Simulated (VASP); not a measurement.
# MnSe (Fm-3m) in VASP: further runs

The runs below take MnSe through single point, with PBE+U.

Everything below comes from runs of VASP 6.6.1. Logs are shortened: lines on timing, memory, paths and dates and some standing lists are left out, and cuts for length are marked.

## (1) Starting point

Symmetry: Fm-3m, No. 225, cubic system. Conventional cell: a = 5.440 Å, b = 5.440 Å, c = 5.440 Å, α = 90.00°, β = 90.00°, γ = 90.00°. Around Mn (site symmetry m-3m) lie 6 Se at 2.72 Å. Around Se (site symmetry m-3m) lie 6 Mn at 2.72 Å.

## (2) Single point, PBE+U, collinear spin, typed start

INCAR

```
SYSTEM = MnSe
ALGO     = Normal         ! electronic algorithm
EDIFF    = 1E-7           ! SCF threshold, eV
ENCUT    = 520            ! plane-wave cutoff, eV
GGA      = PE             ! functional
ISIF     = 2              ! what is computed and relaxed
ISMEAR   = 0              ! smearing method
ISPIN    = 2              ! spin polarisation
LASPH    = .True.         ! aspherical terms in the spheres
LCHARG   = .False.        ! write CHGCAR
LDAU     = .True.         ! DFT+U
LDAUJ    = 0 0          
LDAUL    = 2 -1           ! shell
LDAUPRINT= 1            
LDAUTYPE = 2            
LDAUU    = 3.9 0          ! U, eV
LMAXMIX  = 4              ! l up to which the mixer works
LORBIT   = 11             ! projections on sites
LREAL    = .False.        ! projectors in reciprocal space
LWAVE    = .False.        ! write WAVECAR
MAGMOM   = 5 0            ! initial moments
NBANDS   = 20             ! bands
NELM     = 150            ! most SCF steps
PREC     = Accurate       ! precision mode
SIGMA    = 0.05           ! smearing width, eV
```

KPOINTS

```
k-points
0
Gamma
  10 10 10
  0 0 0
```

POSCAR

```
MnSe
1.0
    0.0000000000      2.7200000000      2.7200000000
    2.7200000000      0.0000000000      2.7200000000
    2.7200000000      2.7200000000      0.0000000000
Mn Se
1 1
Direct
    0.0000000000      0.0000000000      0.0000000000
    0.5000000000      0.5000000000      0.5000000000
```

Potentials or basis: VASP PAW PBE potentials, release 64 (Mn_pv, Se).

On the command line:

```bash
$ cat potpaw_PBE.64/Mn_pv/POTCAR potpaw_PBE.64/Se/POTCAR > POTCAR
$ mpirun -np 1 vasp_std > vasp.out
```

OUTCAR:

```text
SYSTEM = MnSe
   EDIFF = 1E-7
   ENCUT = 520
   GGA = PE
   ISIF = 2
   ISMEAR = 0
   ISPIN = 2
   LASPH = .True.
   LORBIT = 11
   LREAL = .False.
   NELM = 150
   PREC = Accurate

 ion  position               nearest neighbor table
   1  0.000  0.000  0.000-   2 2.72   2 2.72   2 2.72   2 2.72   2 2.72   2 2.72
   2  0.500  0.500  0.500-   1 2.72   1 2.72   1 2.72   1 2.72   1 2.72   1 2.72

  LATTYP: Found a face centered cubic cell.
 ALAT       =     5.4400000000

  Lattice vectors:

 A1 = (   0.0000000000,   2.7200000000,   2.7200000000)
 A2 = (   2.7200000000,   0.0000000000,   2.7200000000)
 A3 = (   2.7200000000,   2.7200000000,   0.0000000000)

Analysis of symmetry for initial positions (statically):
=====================================================================
 Subroutine PRICEL returns:
 Original cell was already a primitive cell.

 Routine SETGRP: Setting up the symmetry group for a
 face centered cubic supercell.

 Subroutine GETGRP returns: Found 48 space group operations
 (whereof 48 operations were pure point group operations)
 out of a pool of 48 trial point group operations.

The static configuration has the point symmetry O_h .

Analysis of symmetry for dynamics (positions and initial velocities):
=====================================================================
 Subroutine PRICEL returns:
 Original cell was already a primitive cell.

 Routine SETGRP: Setting up the symmetry group for a
 face centered cubic supercell.

 Subroutine GETGRP returns: Found 48 space group operations
 (whereof 48 operations were pure point group operations)
 out of a pool of 48 trial point group operations.

The dynamic configuration has the point symmetry O_h .

Analysis of structural, dynamic, and magnetic symmetry:
=====================================================================
 Subroutine PRICEL returns:
 Original cell was already a primitive cell.

 Routine SETGRP: Setting up the symmetry group for a
 face centered cubic supercell.

 Subroutine GETGRP returns: Found 48 space group operations
 (whereof 48 operations were pure point group operations)
 out of a pool of 48 trial point group operations.

The overall configuration has the point symmetry O_h .

 Subroutine INISYM returns: Found 48 space group operations
 (whereof 48 operations are pure point group operations),
 and found     1 'primitive' translations

----------------------------------------------------------------------------------------

                                     Primitive cell

  volume of cell :      40.2473

  direct lattice vectors                    reciprocal lattice vectors
     0.000000000  2.720000000  2.720000000    -0.183823529  0.183823529  0.183823529
     2.720000000  0.000000000  2.720000000     0.183823529 -0.183823529  0.183823529
     2.720000000  2.720000000  0.000000000     0.183823529  0.183823529 -0.183823529

  length of vectors
     3.846660890  3.846660890  3.846660890     0.318391693  0.318391693  0.318391693

  position of ions in fractional coordinates (direct lattice)
     0.000000000  0.000000000  0.000000000
     0.500000000  0.500000000  0.500000000

  ion indices of the primitive-cell ions
   primitive index   ion index
                 1           1
                 2           2

----------------------------------------------------------------------------------------

 KPOINTS: k-points

Automatic generation of k-mesh.
 Grid dimensions read from file:
 generate k-points for:   10   10   10

[... 64 lines left out ...]
   LREAL  =      F    real-space projection
   EDIFFG = 0.1E-05   stopping-criterion for IOM
   NSW    =      0    number of steps for IOM
   IBRION =     -1    ionic relax: 0-MD 1-quasi-New 2-CG
   NFREE  =      0    steps in history (QN), initial steepest desc. (CG)
   ISIF   =      2    stress and relaxation
   ISYM   =      2    0-nonsym 1-usesym 2-fastsym
   POTIM  = 0.5000    time-step for ionic-motion
   TEBEG  =    0.0;   TEEND  =   0.0 temperature during run
   PSTRESS=    0.0 pullay stress
   NELECT =      19.0000    total number of electrons
   NUPDOWN=      -1.0000    fix difference up-down
   EMIN   =  10.00;   EMAX   =-10.00  energy-range for DOS
   EFERMI =   0.00;   METHOD = LEGACY
   ISMEAR =     0;   SIGMA  =   0.05  broadening in eV -4-tet -1-fermi 0-gaus
   EFERMI_NEDOS =   21; number of points for ismear=-14 and -15
   IALGO  =     38    algorithm
   IMIX   =      4    mixing-type and parameters
     AMIX     =   0.40;   BMIX     =  1.00
     AMIX_MAG =   1.60;   BMIX_MAG =  1.00
  volume/ion in A,a.u.               =      20.12       135.80
  Fermi-wavevector in a.u.,A,eV,Ry     =   1.274717  2.408866 22.108155  1.624904
  Thomas-Fermi vector in A             =   2.407469
   LORBIT       =     11    0 simple, 1 ext, 2 COOP (PROOUT), +10 PAW based schemes
 LDA+U is selected, type is set to LDAUTYPE =  2
   angular momentum for each species LDAUL =     2   -1
   U (eV)           for each species LDAUU =   3.9  0.0
   J (eV)           for each species LDAUJ =   0.0  0.0
   GGA     = PE    functional components
   LHFCALC =     F    Hartree Fock is set to
   AEXX    =    0.0000 exact exchange contribution
   IVDW    =     0    specifies the selected vdW correction
   LEPSILON=     F    determine dielectric tensor
   LRPA    =     F    only Hartree local field effects (RPA)
 spin polarized calculation
 Gauss-broadening in eV      SIGMA  =   0.05
  energy-cutoff  :      520.00
  volume of cell :       40.25
 maximum number of plane-waves:      1106
 NGX is ok and might be reduce to    30
   NGX = 15   NGY = 15   NGZ = 15

atom =   1  type =  1  l = 2

 onsite density matrix

spin component  1

  0.9333  0.0000  0.0000  0.0000 -0.0000
  0.0000  0.9333  0.0000 -0.0000 -0.0000
  0.0000  0.0000  0.9521  0.0000 -0.0000
  0.0000 -0.0000  0.0000  0.9333  0.0000
 -0.0000 -0.0000 -0.0000  0.0000  0.9521

spin component  2

  0.0143 -0.0000  0.0000 -0.0000  0.0000
 -0.0000  0.0143 -0.0000 -0.0000  0.0000
  0.0000 -0.0000  0.0768 -0.0000  0.0000
 -0.0000 -0.0000 -0.0000  0.0143 -0.0000
  0.0000  0.0000  0.0000 -0.0000  0.0768

 occupancies and eigenvectors

  o =  0.0143  v =  0.0000  0.0000  0.0000  0.0000  0.0000  0.0027  1.0000  0.0000 -0.0004 -0.0000      0.0000  0.0000  0.0000  0.0000  0.0000  0.0000  0.0000  0.0000  0.0000  0.0000
  o =  0.0143  v =  0.0000  0.0000  0.0000  0.0000  0.0000  0.0050  0.0004  0.0000  1.0000  0.0000      0.0000  0.0000  0.0000  0.0000  0.0000  0.0000  0.0000  0.0000  0.0000  0.0000
  o =  0.0143  v =  0.0000  0.0000  0.0000  0.0000  0.0000  1.0000 -0.0027 -0.0000 -0.0050 -0.0000      0.0000  0.0000  0.0000  0.0000  0.0000  0.0000  0.0000  0.0000  0.0000  0.0000
  o =  0.0768  v =  0.0000  0.0000  0.0000  0.0000  0.0000 -0.0000 -0.0000  0.0705 -0.0000 -0.9975      0.0000  0.0000  0.0000  0.0000  0.0000  0.0000  0.0000  0.0000  0.0000  0.0000
  o =  0.0768  v =  0.0000  0.0000  0.0000  0.0000  0.0000  0.0000 -0.0000  0.9975 -0.0000  0.0705      0.0000  0.0000  0.0000  0.0000  0.0000  0.0000  0.0000  0.0000  0.0000  0.0000
  o =  0.9333  v =  1.0000  0.0000  0.0000  0.0000  0.0000  0.0000  0.0000  0.0000  0.0000  0.0000      0.0000  0.0000  0.0000  0.0000  0.0000  0.0000  0.0000  0.0000  0.0000  0.0000
  o =  0.9333  v =  0.0000  0.0894 -0.0000 -0.9960 -0.0000  0.0000  0.0000  0.0000  0.0000  0.0000      0.0000  0.0000  0.0000  0.0000  0.0000  0.0000  0.0000  0.0000  0.0000  0.0000
  o =  0.9333  v =  0.0000  0.9960  0.0000  0.0894 -0.0000  0.0000  0.0000  0.0000  0.0000  0.0000      0.0000  0.0000  0.0000  0.0000  0.0000  0.0000  0.0000  0.0000  0.0000  0.0000
  o =  0.9521  v =  0.0000 -0.0000  1.0000 -0.0000 -0.0061  0.0000  0.0000  0.0000  0.0000  0.0000      0.0000  0.0000  0.0000  0.0000  0.0000  0.0000  0.0000  0.0000  0.0000  0.0000
  o =  0.9521  v =  0.0000  0.0000  0.0061 -0.0000  1.0000  0.0000  0.0000  0.0000  0.0000  0.0000      0.0000  0.0000  0.0000  0.0000  0.0000  0.0000  0.0000  0.0000  0.0000  0.0000

 number of electron      19.0000015 magnetization       5.0000011

 Free energy of the ion-electron system (eV)
  ---------------------------------------------------
  ext. energy  EPLUGINS =         0.00000000
  ---------------------------------------------------
  free energy    TOTEN  =       -12.05676739 eV

  energy without entropy =      -12.05676739  energy(sigma->0) =      -12.05676739

 E-fermi :   5.7253     XC(G=0): -10.3269

 val. band max:        5.5496470022   @ k =   0.5000   0.0000   0.0000
 cond. band min:       5.8932245216   @ k =   0.5000   0.5000   0.0000
 fundamental gap:      0.3435775194
 Fermi energy:         5.7253409619

 spin component 1

 k-point     1 :       0.0000    0.0000    0.0000
  band No.  band energies     occupation
      1     -45.4674      1.00000
      2     -45.4674      1.00000
      3     -45.4674      1.00000
      4      -8.6293      1.00000
      5       0.4276      1.00000
      6       0.4276      1.00000
[... 1097 lines left out ...]
     19      21.6136      0.00000
     20      22.0519      0.00000

 [... further k-points ...]

------------------------ aborting loop because EDIFF is reached ----------------------------------------

  FORCE on cell =-STRESS in cart. coord.  units (eV):
  Direction    XX          YY          ZZ          XY          YZ          ZX
  --------------------------------------------------------------------------------------
  -------------------------------------------------------------------------------------
  Total        1.1321261      1.1321261      1.1321261     -0.0000000      0.0000000      0.0000000
  in kB       45.0680412     45.0680412     45.0680412     -0.0000000      0.0000000      0.0000000
  external PRESSURE =      45.0680412 kB  Pullay stress =       0.0000000 kB

 VOLUME and BASIS-vectors are now :
 -----------------------------------------------------------------------------
  energy-cutoff  :      520.00
  volume of cell :       40.25
      direct lattice vectors                 reciprocal lattice vectors
     0.000000000  2.720000000  2.720000000    -0.183823529  0.183823529  0.183823529
     2.720000000  0.000000000  2.720000000     0.183823529 -0.183823529  0.183823529
     2.720000000  2.720000000  0.000000000     0.183823529  0.183823529 -0.183823529

 POSITION                                       TOTAL-FORCE (eV/Angst)
 -----------------------------------------------------------------------------------
      0.00000      0.00000      0.00000         0.000000      0.000000      0.000000
      2.72000      2.72000      2.72000        -0.000000      0.000000     -0.000000
 -----------------------------------------------------------------------------------
    total drift:                               -0.000000      0.000000      0.000000

  FREE ENERGIE OF THE ION-ELECTRON SYSTEM (eV)
  ---------------------------------------------------
  free  energy   TOTEN  =       -12.0567673863 eV

  energy  without entropy=      -12.0567673852  energy(sigma->0) =      -12.05676739

 total charge

# of ion       s       p       d       tot
------------------------------------------
    1        0.225   6.164   4.884  11.273
    2        1.441   2.468   0.023   3.932
--------------------------------------------------
tot          1.666   8.632   4.907  15.204

 magnetization (x)

# of ion       s       p       d       tot
------------------------------------------
    1        0.053   0.041   4.498   4.592
    2        0.019   0.051   0.013   0.083
--------------------------------------------------
tot          0.073   0.092   4.511   4.675
```

Run time: 71 s. Hardware: 1 thread of Intel Xeon Platinum 8488C (Sapphire Rapids), shared host; peak memory 0.22 GiB.

What came out:

- Free energy: -12.0568 eV
- Pressure: 4.5 GPa
- Band gap on the k mesh: 0.34 eV, indirect (least direct gap 2.22 eV)
- Net moment: 5.00 μB per cell
- Site moments: Mn +4.59; Se +0.08 μB
- Valence electrons inside the program's atomic spheres: Mn 11.27; Se 3.93

Eigenvalues of the final occupation matrices:
| site | spin | trace | eigenvalues |
| --- | --- | --- | --- |
| site 1 d | 1 | 4.70 | 0.93 0.93 0.93 0.95 0.95 |
| site 1 d | 2 | 0.20 | 0.01 0.01 0.01 0.08 0.08 |

Caveat: a cell with one magnetic atom can't hold antiferromagnetic order, which such compounds often take. A k mesh can miss the band edges.

## (3) Single point, PBE+U, collinear spin, typed start

INCAR

```
ALGO = Fast ; EDIFF = 1E-7
ENCUT = 520 ; GGA = PE
ISIF = 2 ; ISMEAR = 0
ISPIN = 2 ; LASPH = True
LCHARG = False ; LDAU = True
LDAUJ = 0 0 ; LDAUL = 2 -1
LDAUPRINT = 1 ; LDAUTYPE = 2
LDAUU = 3.9 0 ; LMAXMIX = 4
LORBIT = 11 ; LREAL = False
LWAVE = False ; MAGMOM = 5 -5 0 0
NBANDS = 31 ; NELM = 150
PREC = Accurate ; SIGMA = 0.05
```

KPOINTS

```
k-points
0
Gamma
  6 6 4
```

POSCAR

```
MnSe
1.0
    0.0000000000      2.7809858769     -2.7809858769
    0.0000000000      2.7809858769      2.7809858769
    5.5619717538      0.0000000000      0.0000000000
Mn Se
2 2
Direct
    0.0000000000      0.0000000000      0.0000000000
    0.5000000000      0.5000000000      0.5000000000
    0.0000000000      1.0000000000      0.5000000000
    0.5000000000      1.5000000000      1.0000000000
```

Potentials or basis: VASP PAW PBE potentials, release 64 (Mn_pv, Se).

On the command line:

```bash
$ cat potpaw_PBE.64/Mn_pv/POTCAR potpaw_PBE.64/Se/POTCAR > POTCAR
$ mpirun -np 1 vasp_std > vasp.out
```

Wall time 2.3 min (1 thread of Intel Xeon Platinum 8488C (Sapphire Rapids), shared host); peak memory 0.28 GiB.

It converged, with:

| Property | Result |
| --- | --- |
| Free energy | -24.1910 eV |
| Pressure | -0.7 GPa |
| Band gap on the k mesh | 0.39 eV |
| Net moment | 0.00 μB per cell |
| Site moments | Mn +4.59, -4.59; Se -0.02, +0.02 μB |
| Valence electrons inside the program's atomic spheres | Mn 11.23; Se 3.89 |

Levels at points of the mesh, in eV from the valence-band top:
Spin up:
| k point | band 16 | band 17 | band 18 | band 19 | band 20 | band 21 | band 22 | band 23 |
| --- | --- | --- | --- | --- | --- | --- | --- | --- |
| (0.00, 0.00, 0.00) | -2.43 | -0.84 | -0.84 | -0.84 | 0.68 | 1.42 | 2.02 | 2.27 |
| (0.50, 0.00, 0.00) | -3.17 | -2.38 | -2.05 | -0.09 | 2.52 | 2.79 | 3.03 | 3.06 |
| (0.50, 0.50, 0.00) | -2.49 | -2.42 | -2.42 | -2.37 | 0.39 | 1.84 | 1.84 | 1.91 |
| (0.00, 0.00, 0.50) | -1.89 | -1.89 | -1.50 | -1.50 | 1.46 | 2.27 | 2.46 | 3.11 |
| (0.50, 0.00, 0.50) | -2.00 | -1.85 | -0.17 | 0.00 | 2.98 | 3.06 | 3.07 | 3.14 |
| (0.50, 0.50, 0.50) | -3.27 | -3.27 | -3.20 | -2.74 | 2.36 | 2.70 | 2.70 | 2.98 |
Spin down:
```tsv
k point	band 17	band 18	band 19	band 20	band 21	band 22
(0.00, 0.00, 0.00)	-0.84	-0.84	-0.84	0.68	1.42	2.02
(0.50, 0.00, 0.00)	-2.38	-2.05	-0.09	2.52	2.79	3.03
(0.50, 0.50, 0.00)	-2.42	-2.42	-2.37	0.39	1.84	1.84
(0.00, 0.00, 0.50)	-1.89	-1.50	-1.50	1.46	2.27	2.46
(0.50, 0.00, 0.50)	-1.85	-0.17	0.00	2.98	3.06	3.07
(0.50, 0.50, 0.50)	-3.27	-3.20	-2.74	2.36	2.70	2.70
```

Eigenvalues of the final occupation matrices:
```tsv
site	spin	trace	eigenvalues
site 1 d	1	4.70	0.93 0.93 0.93 0.95 0.95
site 1 d	2	0.18	0.01 0.01 0.01 0.07 0.07
site 2 d	1	0.18	0.01 0.01 0.01 0.07 0.07
site 2 d	2	4.70	0.93 0.93 0.93 0.95 0.95
```
